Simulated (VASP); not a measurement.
# WS2 (Tungstenite): gap against volume and shear, part 3 of 4

Aim: follow the gap and pressure of WS2 (Tungstenite) through compression, expansion and shear. All runs use PBE. Left out of this account: 1 further run (fields: a reference on another mesh). The start is a cell from a database of measured crystal structures.

VASP 6.6.1; PBE; plane waves and PAW (W, S).

Still holding for the runs below: Spin-orbit coupling is off here; with elements this heavy it splits and shifts levels by tenths of an eV or more.

So far, least gap on mesh and path (eV): step 2 (bands, cell as listed) 0.996; step 3 (cell volume +4.0 %) 1.03; step 4 (cell volume +8.0 %) 1.06.

## 5. Bands, sheared, principal strains -2.1, -0.2, +2.3 %

The cell is sheared at fixed volume, which lowers its symmetry.

Input file INCAR:

```
SYSTEM = WS2
PREC = Accurate
ENCUT = 400
EDIFF = 1E-06
NELM = 100
ISMEAR = -1
SIGMA = 0.05
LREAL = .FALSE.
ALGO = Normal
GGA = PE
NBANDS = 34
LASPH = .TRUE.
LORBIT = 11
LWAVE = .FALSE.
LCHARG = .FALSE.
KPAR = 4
```

Input file POSCAR:

```
WS2
1.0
    3.2039500000      0.0268420000     -0.0299550000
   -1.5787290000      2.6668300000      0.0025310000
   -0.1170650000     -0.0561660000     12.3585590000
W S
2 4
Direct
    0.3333333333      0.6666666667      0.2500000000
    0.6666666667      0.3333333333      0.7500000000
    0.3333333333      0.6666666667      0.6225000000
    0.6666666667      0.3333333333      0.1225000000
    0.3333333333      0.6666666667      0.8775000000
    0.6666666667      0.3333333333      0.3775000000
```

Input file KPOINTS:

```
Automatic mesh
0
Gamma
9 9 2
0 0 0
```

Input file KPOINTS_OPT:

```
Line mode
16
Line-mode
Reciprocal
 -0.50000000   0.50000000   0.00000000 X
  0.00000000   0.00000000   0.00000000 GAMMA

  0.00000000   0.00000000   0.00000000 GAMMA
  0.00000000   0.00000000   0.50000000 Y

 -0.50000000   0.50000000   0.50000000 L
  0.00000000   0.00000000   0.00000000 GAMMA

  0.00000000   0.00000000   0.00000000 GAMMA
  0.50000000   0.00000000  -0.50000000 Z

  0.00000000   0.50000000  -0.50000000 N
  0.00000000   0.00000000   0.00000000 GAMMA

  0.00000000   0.00000000   0.00000000 GAMMA
  0.50000000   0.00000000   0.00000000 M

  0.00000000   0.50000000   0.00000000 R
  0.00000000   0.00000000   0.00000000 GAMMA
```

PAW data sets: W and S (PBE family, release 64).

Started as:

```
$ mpirun -np 4 vasp_std
```

Log:

```text
[... set-up lines as in an earlier step ...]
 entering main loop
       N       E                     dE             d eps       ncg     rms          rms(c)
DAV:   1     0.136803752600E+03    0.13680E+03   -0.13431E+04  5576   0.761E+02
DAV:   2    -0.389134675441E+02   -0.17572E+03   -0.16525E+03  6872   0.196E+02
DAV:   3    -0.499052048213E+02   -0.10992E+02   -0.10842E+02  7232   0.479E+01
DAV:   4    -0.500585070742E+02   -0.15330E+00   -0.15309E+00  7280   0.635E+00
DAV:   5    -0.500612217886E+02   -0.27147E-02   -0.27140E-02  7296   0.832E-01    0.403E+01
DAV:   6    -0.476646661032E+02    0.23966E+01   -0.46109E+00  8102   0.116E+01    0.170E+01
DAV:   7    -0.473893000646E+02    0.27537E+00   -0.17296E+00  6712   0.787E+00    0.948E+00
DAV:   8    -0.472558113402E+02    0.13349E+00   -0.31599E-01  7430   0.325E+00    0.148E+00
DAV:   9    -0.472534407835E+02    0.23706E-02   -0.46936E-02  6638   0.105E+00    0.758E-01
DAV:  10    -0.472511907350E+02    0.22500E-02   -0.14828E-02  7278   0.548E-01    0.336E-01
DAV:  11    -0.472508868730E+02    0.30386E-03   -0.12569E-03  7328   0.179E-01    0.150E-01
DAV:  12    -0.472509300944E+02   -0.43221E-04   -0.19319E-04  6520   0.730E-02    0.606E-02
DAV:  13    -0.472509373631E+02   -0.72688E-05   -0.17670E-05  7484   0.227E-02    0.212E-02
DAV:  14    -0.472509371411E+02    0.22207E-06   -0.24680E-06  6138   0.834E-03
   1 F= -.47250937E+02 E0= -.47250937E+02  d E =-.693542E-06
 Start KPOINTS_OPT (optional k-point list driver)
k-point batch [1-82\112]
       N       E                     dE             ncg
DAV:   1     0.174552525323E+05   -0.18881E+05     5576
DAV:   2     0.249449819775E+04   -0.14961E+05     7158
DAV:   3     0.157642681710E+04   -0.91807E+03     6942
DAV:   4     0.156310829321E+04   -0.13319E+02     7240
DAV:   5     0.156286153345E+04   -0.24676E+00     7142
DAV:   6     0.156285515593E+04   -0.63775E-02     7390
DAV:   7     0.156285496300E+04   -0.19292E-03     7156
DAV:   8     0.156285495710E+04   -0.59068E-05     5300
DAV:   9     0.156285495639E+04   -0.70406E-06     4948
k-point batch [83-112\112]
       N       E                     dE             ncg
DAV:   1     0.331945243355E+05   -0.11924E+05     2040
DAV:   2     0.278017178765E+05   -0.53928E+04     2560
DAV:   3     0.274742665486E+05   -0.32745E+03     2542
DAV:   4     0.274696753591E+05   -0.45912E+01     2648
DAV:   5     0.274695924930E+05   -0.82866E-01     2588
DAV:   6     0.274695903801E+05   -0.21128E-02     2750
DAV:   7     0.274695903193E+05   -0.60852E-04     2588
DAV:   8     0.274695903175E+05   -0.17994E-05     2014
DAV:   9     0.274695903172E+05   -0.23273E-06     1812
```

The job ended after 44 s (4 MPI ranks of Intel Xeon 6975P-C (Granite Rapids), shared host; peak memory 1.5 GiB).

Parts of OUTCAR (step 5):

```text
   k-points           NKPTS =     82   k-points in BZ     NKDIM =     82   number of bands    NBANDS=     34

   ENCUT  =  400.0 eV  29.40 Ry    5.42 a.u.   5.23  5.05 20.15*2*pi/ulx,y,z

   NELECT =      36.0000    total number of electrons

 E-fermi :   6.8497

 k-point     1 :       0.0000    0.0000    0.0000
  band No.  band energies     occupation
    ...
     14       4.2991      2.00000
     15       4.3358      2.00000
     16       4.8887      2.00000
     17       5.1499      2.00000
     18       6.3495      1.99991
     19       8.5035      0.00000
     20       8.5489      0.00000
     21       8.6390      0.00000
     22       8.7952      0.00000
     23       8.8813      0.00000
    ...

  Total        0.3677022      5.1678287      2.1654063     -1.2298871      0.9581416      1.9095298
  in kB        5.5520919     78.0312444     32.6963914    -18.5705888     14.4673876     28.8328029
  external PRESSURE =      38.7599092 kB  Pullay stress =       0.0000000 kB

 POSITION                                       TOTAL-FORCE (eV/Angst)
 -----------------------------------------------------------------------------------
     -0.01377      1.77279      3.08134        -0.095256     -0.257759     -0.050496
      1.52192      0.86471      9.24979         0.095256      0.257759      0.050496
     -0.05738      1.75187      7.68491        -0.327146     -0.274237     -0.043108
      1.59538      0.89996      1.49480        -0.230367     -0.010474      0.008789
     -0.08723      1.73755     10.83634         0.230367      0.010474     -0.008789
      1.56553      0.88564      4.64623         0.327146      0.274237      0.043108
 -----------------------------------------------------------------------------------
    total drift:                                0.000000     -0.000000     -0.000000

  FREE ENERGIE OF THE ION-ELECTRON SYSTEM (eV)
  ---------------------------------------------------
  free  energy   TOTEN  =       -47.2509371411 eV

  energy  without entropy=      -47.2509364475  energy(sigma->0) =      -47.25093679

[... 15 further parts left out ...]
```

The path and its labels are those of the sheared lattice, so a letter need not mean the same point as in the unstrained cell.

Numbers from this step:

| Item | Value |
| --- | --- |
| SCF cycles | 14 |
| irreducible k-points | 82 |
| symmetry operations | 2 |
| free energy (TOTEN) | -47.25 eV |
| Fermi energy | 6.850 eV |
| pressure | 3.876 GPa |
| least gap on mesh and path | 1.106 eV |
| least direct gap on mesh and path | 1.849 eV |
| conduction bottom at k | -0.1111, 0.3333, 0 |

Electronic bands along the path, in eV, zero at the valence-band top; v1 is the highest filled band, c1 the lowest empty one:

| point | v4 | v3 | v2 | v1 | c1 | c2 | c3 | c4 |
| --- | --- | --- | --- | --- | --- | --- | --- | --- |
| X | -1.84 | -1.67 | -1.62 | -1.47 | 2.26 | 2.29 | 2.73 | 3.03 |
| 0.47 of the way | -2.38 | -1.93 | -1.66 | -1.49 | 1.41 | 1.89 | 2.09 | 2.34 |
| Γ | -2.01 | -1.46 | -1.20 | 0.00 | 2.15 | 2.20 | 2.29 | 2.45 |
| 0.53 of the way | -2.04 | -1.98 | -0.69 | -0.08 | 2.15 | 2.20 | 2.31 | 2.42 |
| Y | -2.03 | -2.02 | -0.32 | -0.30 | 2.15 | 2.21 | 2.35 | 2.39 |
| jump to L | -1.75 | -1.74 | -1.57 | -1.52 | 2.27 | 2.28 | 2.90 | 2.91 |
| 0.53 of the way | -2.46 | -1.89 | -1.41 | -1.32 | 1.49 | 1.94 | 2.08 | 2.12 |
| Γ | -2.01 | -1.46 | -1.20 | 0.00 | 2.15 | 2.20 | 2.29 | 2.45 |
| 0.53 of the way | -2.22 | -2.13 | -1.69 | -1.55 | 1.51 | 2.07 | 2.09 | 2.20 |
| Z | -1.69 | -1.59 | -1.54 | -1.53 | 2.33 | 2.33 | 2.82 | 2.84 |
| jump to N | -2.00 | -2.00 | -1.47 | -1.43 | 2.41 | 2.42 | 2.85 | 2.85 |
| 0.47 of the way | -2.53 | -2.04 | -1.56 | -1.48 | 1.61 | 1.78 | 1.91 | 2.17 |
| Γ | -2.01 | -1.46 | -1.20 | 0.00 | 2.15 | 2.20 | 2.29 | 2.45 |
| 0.53 of the way | -2.20 | -2.01 | -1.74 | -1.54 | 1.37 | 2.04 | 2.25 | 2.31 |
| M | -1.74 | -1.64 | -1.55 | -1.44 | 2.31 | 2.36 | 2.70 | 2.92 |
| jump to R | -2.10 | -1.89 | -1.55 | -1.37 | 2.40 | 2.42 | 2.64 | 3.02 |
| 0.47 of the way | -2.56 | -1.87 | -1.62 | -1.46 | 1.47 | 1.74 | 1.96 | 2.39 |
| Γ | -2.01 | -1.46 | -1.20 | 0.00 | 2.15 | 2.20 | 2.29 | 2.45 |

Of the projections kept (W, S), the largest for each band there; the rest of the weight can lie on other orbitals:

| point | v4 | v3 | v2 | v1 | c1 | c2 | c3 | c4 |
| --- | --- | --- | --- | --- | --- | --- | --- | --- |
| X | S 0.80 | W 0.50 | S 0.60 | W 0.76 | W 0.97 | W 0.96 | W 0.91 | W 0.90 |
| Γ | W 0.60 | S 0.88 | W 0.86 | W 0.73 | W 0.50 | W 0.53 | S 0.54 | S 0.58 |
| Y | W 0.60 | W 0.59 | W 0.68 | W 0.68 | W 0.52 | W 0.54 | S 0.58 | S 0.56 |
| L | S 0.77 | S 0.79 | W 0.72 | W 0.72 | W 0.97 | W 0.97 | W 0.90 | W 0.90 |
| Γ | W 0.60 | S 0.88 | W 0.86 | W 0.73 | W 0.50 | W 0.53 | S 0.54 | S 0.58 |
| Z | W 0.73 | W 0.67 | S 0.78 | S 0.74 | W 0.97 | W 0.97 | W 0.91 | W 0.92 |

Force by atom:

| atom | x (eV/Å) | y (eV/Å) | z (eV/Å) | size |
| --- | --- | --- | --- | --- |
| W1 | -0.095 | -0.258 | -0.050 | 0.279 |
| W2 | 0.095 | 0.258 | 0.050 | 0.279 |
| S3 | -0.327 | -0.274 | -0.043 | 0.429 |
| S4 | -0.230 | -0.010 | 0.009 | 0.231 |
| S5 | 0.230 | 0.010 | -0.009 | 0.231 |
| S6 | 0.327 | 0.274 | 0.043 | 0.429 |

The gap is 1.11 eV, indirect. The path differs from that of the listed cell and a band edge lies off the zone's corner points, so the two gaps may rest on unlike samples; on the common mesh the gap moves by -0.00 eV. The pressure is 3.88 GPa, and the symmetry operations fall from 24 to 2.

## 6. Bands, volume times 0.96

The cell is compressed evenly, with fractional positions held.

INCAR is that of step 5.

POSCAR, as its differences from that of step 5:

```diff
@@ -2,5 +2,5 @@
 1.0
-    3.2039500000      0.0268420000     -0.0299550000
-   -1.5787290000      2.6668300000      0.0025310000
-   -0.1170650000     -0.0561660000     12.3585590000
+    3.1105839651      0.0000000000      0.0000000000
+   -1.5552919826      2.6938447344      0.0000000000
+    0.0000000000      0.0000000000     12.1564525568
 W S
```

KPOINTS is that of step 5.

Input file KPOINTS_OPT:

```
Line mode
16
Line-mode
Reciprocal
  0.00000000   0.00000000   0.00000000 GAMMA
  0.50000000   0.00000000   0.00000000 M

  0.50000000   0.00000000   0.00000000 M
  0.33333333   0.33333333   0.00000000 K

  0.33333333   0.33333333   0.00000000 K
  0.00000000   0.00000000   0.00000000 GAMMA

  0.00000000   0.00000000   0.00000000 GAMMA
  0.00000000   0.00000000   0.50000000 A

  0.00000000   0.00000000   0.50000000 A
  0.50000000   0.00000000   0.50000000 L

  0.50000000   0.00000000   0.50000000 L
  0.33333333   0.33333333   0.50000000 H

  0.33333333   0.33333333   0.50000000 H
  0.00000000   0.00000000   0.50000000 A

  0.50000000   0.00000000   0.50000000 L
  0.50000000   0.00000000   0.00000000 M

  0.33333333   0.33333333   0.00000000 K
  0.33333333   0.33333333   0.50000000 H
```

Started as:

```
$ mpirun -np 4 vasp_std
```

Log:

```text
[... set-up lines as in an earlier step ...]
 entering main loop
       N       E                     dE             d eps       ncg     rms          rms(c)
DAV:   1     0.137311458322E+03    0.13731E+03   -0.13452E+04  1632   0.763E+02
DAV:   2    -0.388081713561E+02   -0.17612E+03   -0.16570E+03  2022   0.200E+02
DAV:   3    -0.496153880894E+02   -0.10807E+02   -0.10655E+02  2136   0.476E+01
DAV:   4    -0.497644915208E+02   -0.14910E+00   -0.14890E+00  2112   0.626E+00
DAV:   5    -0.497671465596E+02   -0.26550E-02   -0.26545E-02  2154   0.823E-01    0.436E+01
DAV:   6    -0.475047444367E+02    0.22624E+01   -0.41150E+00  2394   0.108E+01    0.188E+01
DAV:   7    -0.472276902693E+02    0.27705E+00   -0.14534E+00  1984   0.712E+00    0.950E+00
DAV:   8    -0.471317793210E+02    0.95911E-01   -0.29138E-01  2182   0.307E+00    0.162E+00
DAV:   9    -0.471277559110E+02    0.40234E-02   -0.37777E-02  1902   0.968E-01    0.791E-01
DAV:  10    -0.471252537407E+02    0.25022E-02   -0.17063E-02  2204   0.586E-01    0.340E-01
DAV:  11    -0.471249658054E+02    0.28794E-03   -0.14590E-03  2094   0.192E-01    0.111E-01
DAV:  12    -0.471249955812E+02   -0.29776E-04   -0.12260E-04  1972   0.615E-02    0.528E-02
DAV:  13    -0.471250023380E+02   -0.67567E-05   -0.17069E-05  2088   0.215E-02    0.183E-02
DAV:  14    -0.471250019433E+02    0.39464E-06   -0.23970E-06  1890   0.791E-03
   1 F= -.47125002E+02 E0= -.47125001E+02  d E =-.113664E-05
 Start KPOINTS_OPT (optional k-point list driver)
k-point batch [1-24\144]
       N       E                     dE             ncg
DAV:   1     0.511194339193E+04   -0.13726E+05     1632
DAV:   2     0.885600032811E+03   -0.42263E+04     2036
DAV:   3     0.638530329854E+03   -0.24707E+03     2056
DAV:   4     0.635286718813E+03   -0.32436E+01     2070
DAV:   5     0.635231581021E+03   -0.55138E-01     2142
DAV:   6     0.635230269912E+03   -0.13111E-02     2136
DAV:   7     0.635230232873E+03   -0.37040E-04     2160
DAV:   8     0.635230231851E+03   -0.10220E-05     1520
DAV:   9     0.635230231712E+03   -0.13882E-06     1480
[...]
k-point batch [121-144\144]
       N       E                     dE             ncg
DAV:   1     0.468023997798E+04   -0.26817E+05     1632
DAV:   2     0.715711578970E+03   -0.39645E+04     1966
DAV:   3     0.481678146082E+03   -0.23403E+03     2112
DAV:   4     0.478872630707E+03   -0.28055E+01     1984
DAV:   5     0.478825860934E+03   -0.46770E-01     2182
DAV:   6     0.478825040240E+03   -0.82069E-03     1976
DAV:   7     0.478825019710E+03   -0.20531E-04     2224
DAV:   8     0.478825019234E+03   -0.47592E-06     1416
```

Run time: 32 s. Hardware: 4 MPI ranks; peak memory 0.91 GiB; 2 min of CPU time.

OUTCAR, selected parts (step 6):

```text
   ENCUT  =  400.0 eV  29.40 Ry    5.42 a.u.   5.07  5.07 19.82*2*pi/ulx,y,z

   NELECT =      36.0000    total number of electrons

 E-fermi :   7.3891

 k-point     1 :       0.0000    0.0000    0.0000
  band No.  band energies     occupation
    ...
     14       4.6457      2.00000
     15       4.6457      2.00000
     16       5.3913      2.00000
     17       5.5525      2.00000
     18       6.9160      1.99984
     19       9.3115      0.00000
     20       9.3115      0.00000
     21       9.3212      0.00000
     22       9.3212      0.00000
     23       9.4059      0.00000
    ...

  Total        7.2309730      7.2309730      7.7860448     -0.0000000     -0.0000000      0.0000000
  in kB      113.7328626    113.7328626    122.4633490     -0.0000000     -0.0000000      0.0000000
  external PRESSURE =     116.6430248 kB  Pullay stress =       0.0000000 kB

 POSITION                                       TOTAL-FORCE (eV/Angst)
 -----------------------------------------------------------------------------------
     -0.00000      1.79590      3.03911         0.000000      0.000000      0.000000
      1.55529      0.89795      9.11734        -0.000000      0.000000      0.000000
     -0.00000      1.79590      7.56739         0.000000      0.000000     -0.848589
      1.55529      0.89795      1.48917        -0.000000     -0.000000     -0.848589
     -0.00000      1.79590     10.66729         0.000000      0.000000      0.848589
      1.55529      0.89795      4.58906        -0.000000     -0.000000      0.848589
 -----------------------------------------------------------------------------------
    total drift:                                0.000000     -0.000000      0.000000

  FREE ENERGIE OF THE ION-ELECTRON SYSTEM (eV)
  ---------------------------------------------------
  free  energy   TOTEN  =       -47.1250019433 eV

  energy  without entropy=      -47.1250008067  energy(sigma->0) =      -47.12500138

[... 4 parts as in an earlier step ...]

[... 12 further parts left out ...]
```

Numbers from this step:

| Property | Result |
| --- | --- |
| irreducible k-points | 24 |
| symmetry operations | 24 |
| free energy (TOTEN) | -47.13 eV |
| Fermi energy | 7.389 eV |
| pressure | 11.66 GPa |
| least gap on mesh and path | 0.9493 eV |
| least direct gap on mesh and path | 1.929 eV |
| conduction bottom at k | 0.1778, 0.1778, 0 |

The electronic bands at the labelled points (eV, zero at the valence-band top; v1 is the highest filled band, c1 the lowest empty one):

| point | v4 | v3 | v2 | v1 | c1 | c2 | c3 | c4 |
| --- | --- | --- | --- | --- | --- | --- | --- | --- |
| Γ | -2.27 | -1.52 | -1.36 | 0.00 | 2.40 | 2.40 | 2.41 | 2.41 |
| 0.47 of the way | -2.64 | -1.81 | -1.63 | -1.49 | 1.37 | 1.93 | 2.19 | 2.36 |
| M | -2.00 | -1.81 | -1.78 | -1.62 | 2.41 | 2.46 | 2.68 | 3.03 |
| 0.47 of the way | -3.11 | -2.69 | -1.33 | -1.05 | 2.07 | 2.21 | 2.79 | 2.95 |
| K | -3.02 | -3.02 | -0.82 | -0.58 | 1.34 | 1.34 | 2.00 | 3.36 |
| 0.47 of the way | -2.17 | -1.99 | -1.63 | -1.62 | 0.95 | 1.92 | 2.24 | 2.29 |
| Γ | -2.27 | -1.52 | -1.36 | 0.00 | 2.40 | 2.40 | 2.41 | 2.41 |
| 0.47 of the way | -2.28 | -2.17 | -0.83 | -0.07 | 2.39 | 2.39 | 2.40 | 2.40 |
| A | -2.30 | -2.30 | -0.34 | -0.34 | 2.39 | 2.39 | 2.39 | 2.39 |
| 0.47 of the way | -2.36 | -2.36 | -1.49 | -1.49 | 1.81 | 1.81 | 2.05 | 2.05 |
| L | -1.89 | -1.89 | -1.70 | -1.70 | 2.43 | 2.43 | 2.89 | 2.89 |
| 0.47 of the way | -2.97 | -2.97 | -1.18 | -1.18 | 2.14 | 2.14 | 2.94 | 2.94 |
| H | -3.22 | -3.22 | -0.72 | -0.72 | 1.34 | 1.34 | 2.58 | 2.58 |
| 0.47 of the way | -2.14 | -2.14 | -1.62 | -1.62 | 1.39 | 1.39 | 2.38 | 2.38 |
| A | -2.30 | -2.30 | -0.34 | -0.34 | 2.39 | 2.39 | 2.39 | 2.39 |
| jump to L | -1.89 | -1.89 | -1.70 | -1.70 | 2.43 | 2.43 | 2.89 | 2.89 |
| 0.47 of the way | -1.96 | -1.81 | -1.77 | -1.65 | 2.42 | 2.45 | 2.76 | 2.99 |
| M | -2.00 | -1.81 | -1.78 | -1.62 | 2.41 | 2.46 | 2.68 | 3.03 |
| jump to K | -3.02 | -3.02 | -0.82 | -0.58 | 1.34 | 1.34 | 2.00 | 3.36 |
| 0.53 of the way | -3.12 | -3.12 | -0.79 | -0.63 | 1.34 | 1.34 | 2.18 | 3.06 |
| H | -3.22 | -3.22 | -0.72 | -0.72 | 1.34 | 1.34 | 2.58 | 2.58 |

Of the projections kept (W, S), the largest for each band there; the rest of the weight can lie on other orbitals:

| point | v4 | v3 | v2 | v1 | c1 | c2 | c3 | c4 |
| --- | --- | --- | --- | --- | --- | --- | --- | --- |
| Γ | W 0.60 | S 0.89 | W 0.86 | W 0.71 | W 0.54 | W 0.54 | W 0.52 | W 0.52 |
| M | S 0.80 | W 0.69 | S 0.79 | W 0.75 | W 0.98 | W 0.97 | W 0.90 | W 0.91 |
| K | S 0.66 | S 0.66 | W 0.84 | W 0.80 | W 0.95 | W 0.95 | W 0.82 | W 0.74 |
| Γ | W 0.60 | S 0.89 | W 0.86 | W 0.71 | W 0.54 | W 0.54 | W 0.52 | W 0.52 |
| A | W 0.60 | W 0.60 | W 0.66 | W 0.66 | W 0.52 | W 0.52 | W 0.52 | W 0.52 |
| L | S 0.79 | S 0.79 | W 0.72 | W 0.72 | W 0.98 | W 0.98 | W 0.90 | W 0.90 |

Force by atom:

| atom | x (eV/Å) | y (eV/Å) | z (eV/Å) | size |
| --- | --- | --- | --- | --- |
| W1 | 0.000 | 0.000 | 0.000 | 0.000 |
| W2 | 0.000 | 0.000 | 0.000 | 0.000 |
| S3 | 0.000 | 0.000 | -0.849 | 0.849 |
| S4 | 0.000 | 0.000 | -0.849 | 0.849 |
| S5 | 0.000 | 0.000 | 0.849 | 0.849 |
| S6 | 0.000 | 0.000 | 0.849 | 0.849 |

The gap is 0.95 eV, indirect, from Γ to a point between the labelled ones. That is -0.05 eV from the cell as listed. The pressure is 11.66 GPa.

[end of part 3 of 4]

[Lines on the potential files, build, host, timing and source positions are cut from VASP's logs without a mark.]

[Logs are printed without paths, hosts, clocks, repeated set-up lines and the standing remarks that a program may print on its own settings, such as how far it seeks lower states.]

[Hosts, paths, dates, database ids (printed as entryN), source tags and the programs' standing remarks are cut or masked in the printed files.]

[A measured line is paired with the nearest computed mode of its activity, which favours agreement.]

[In band tables of VASP the shares of atoms and orbitals are scaled to a sum of 1 inside the atoms' spheres.]
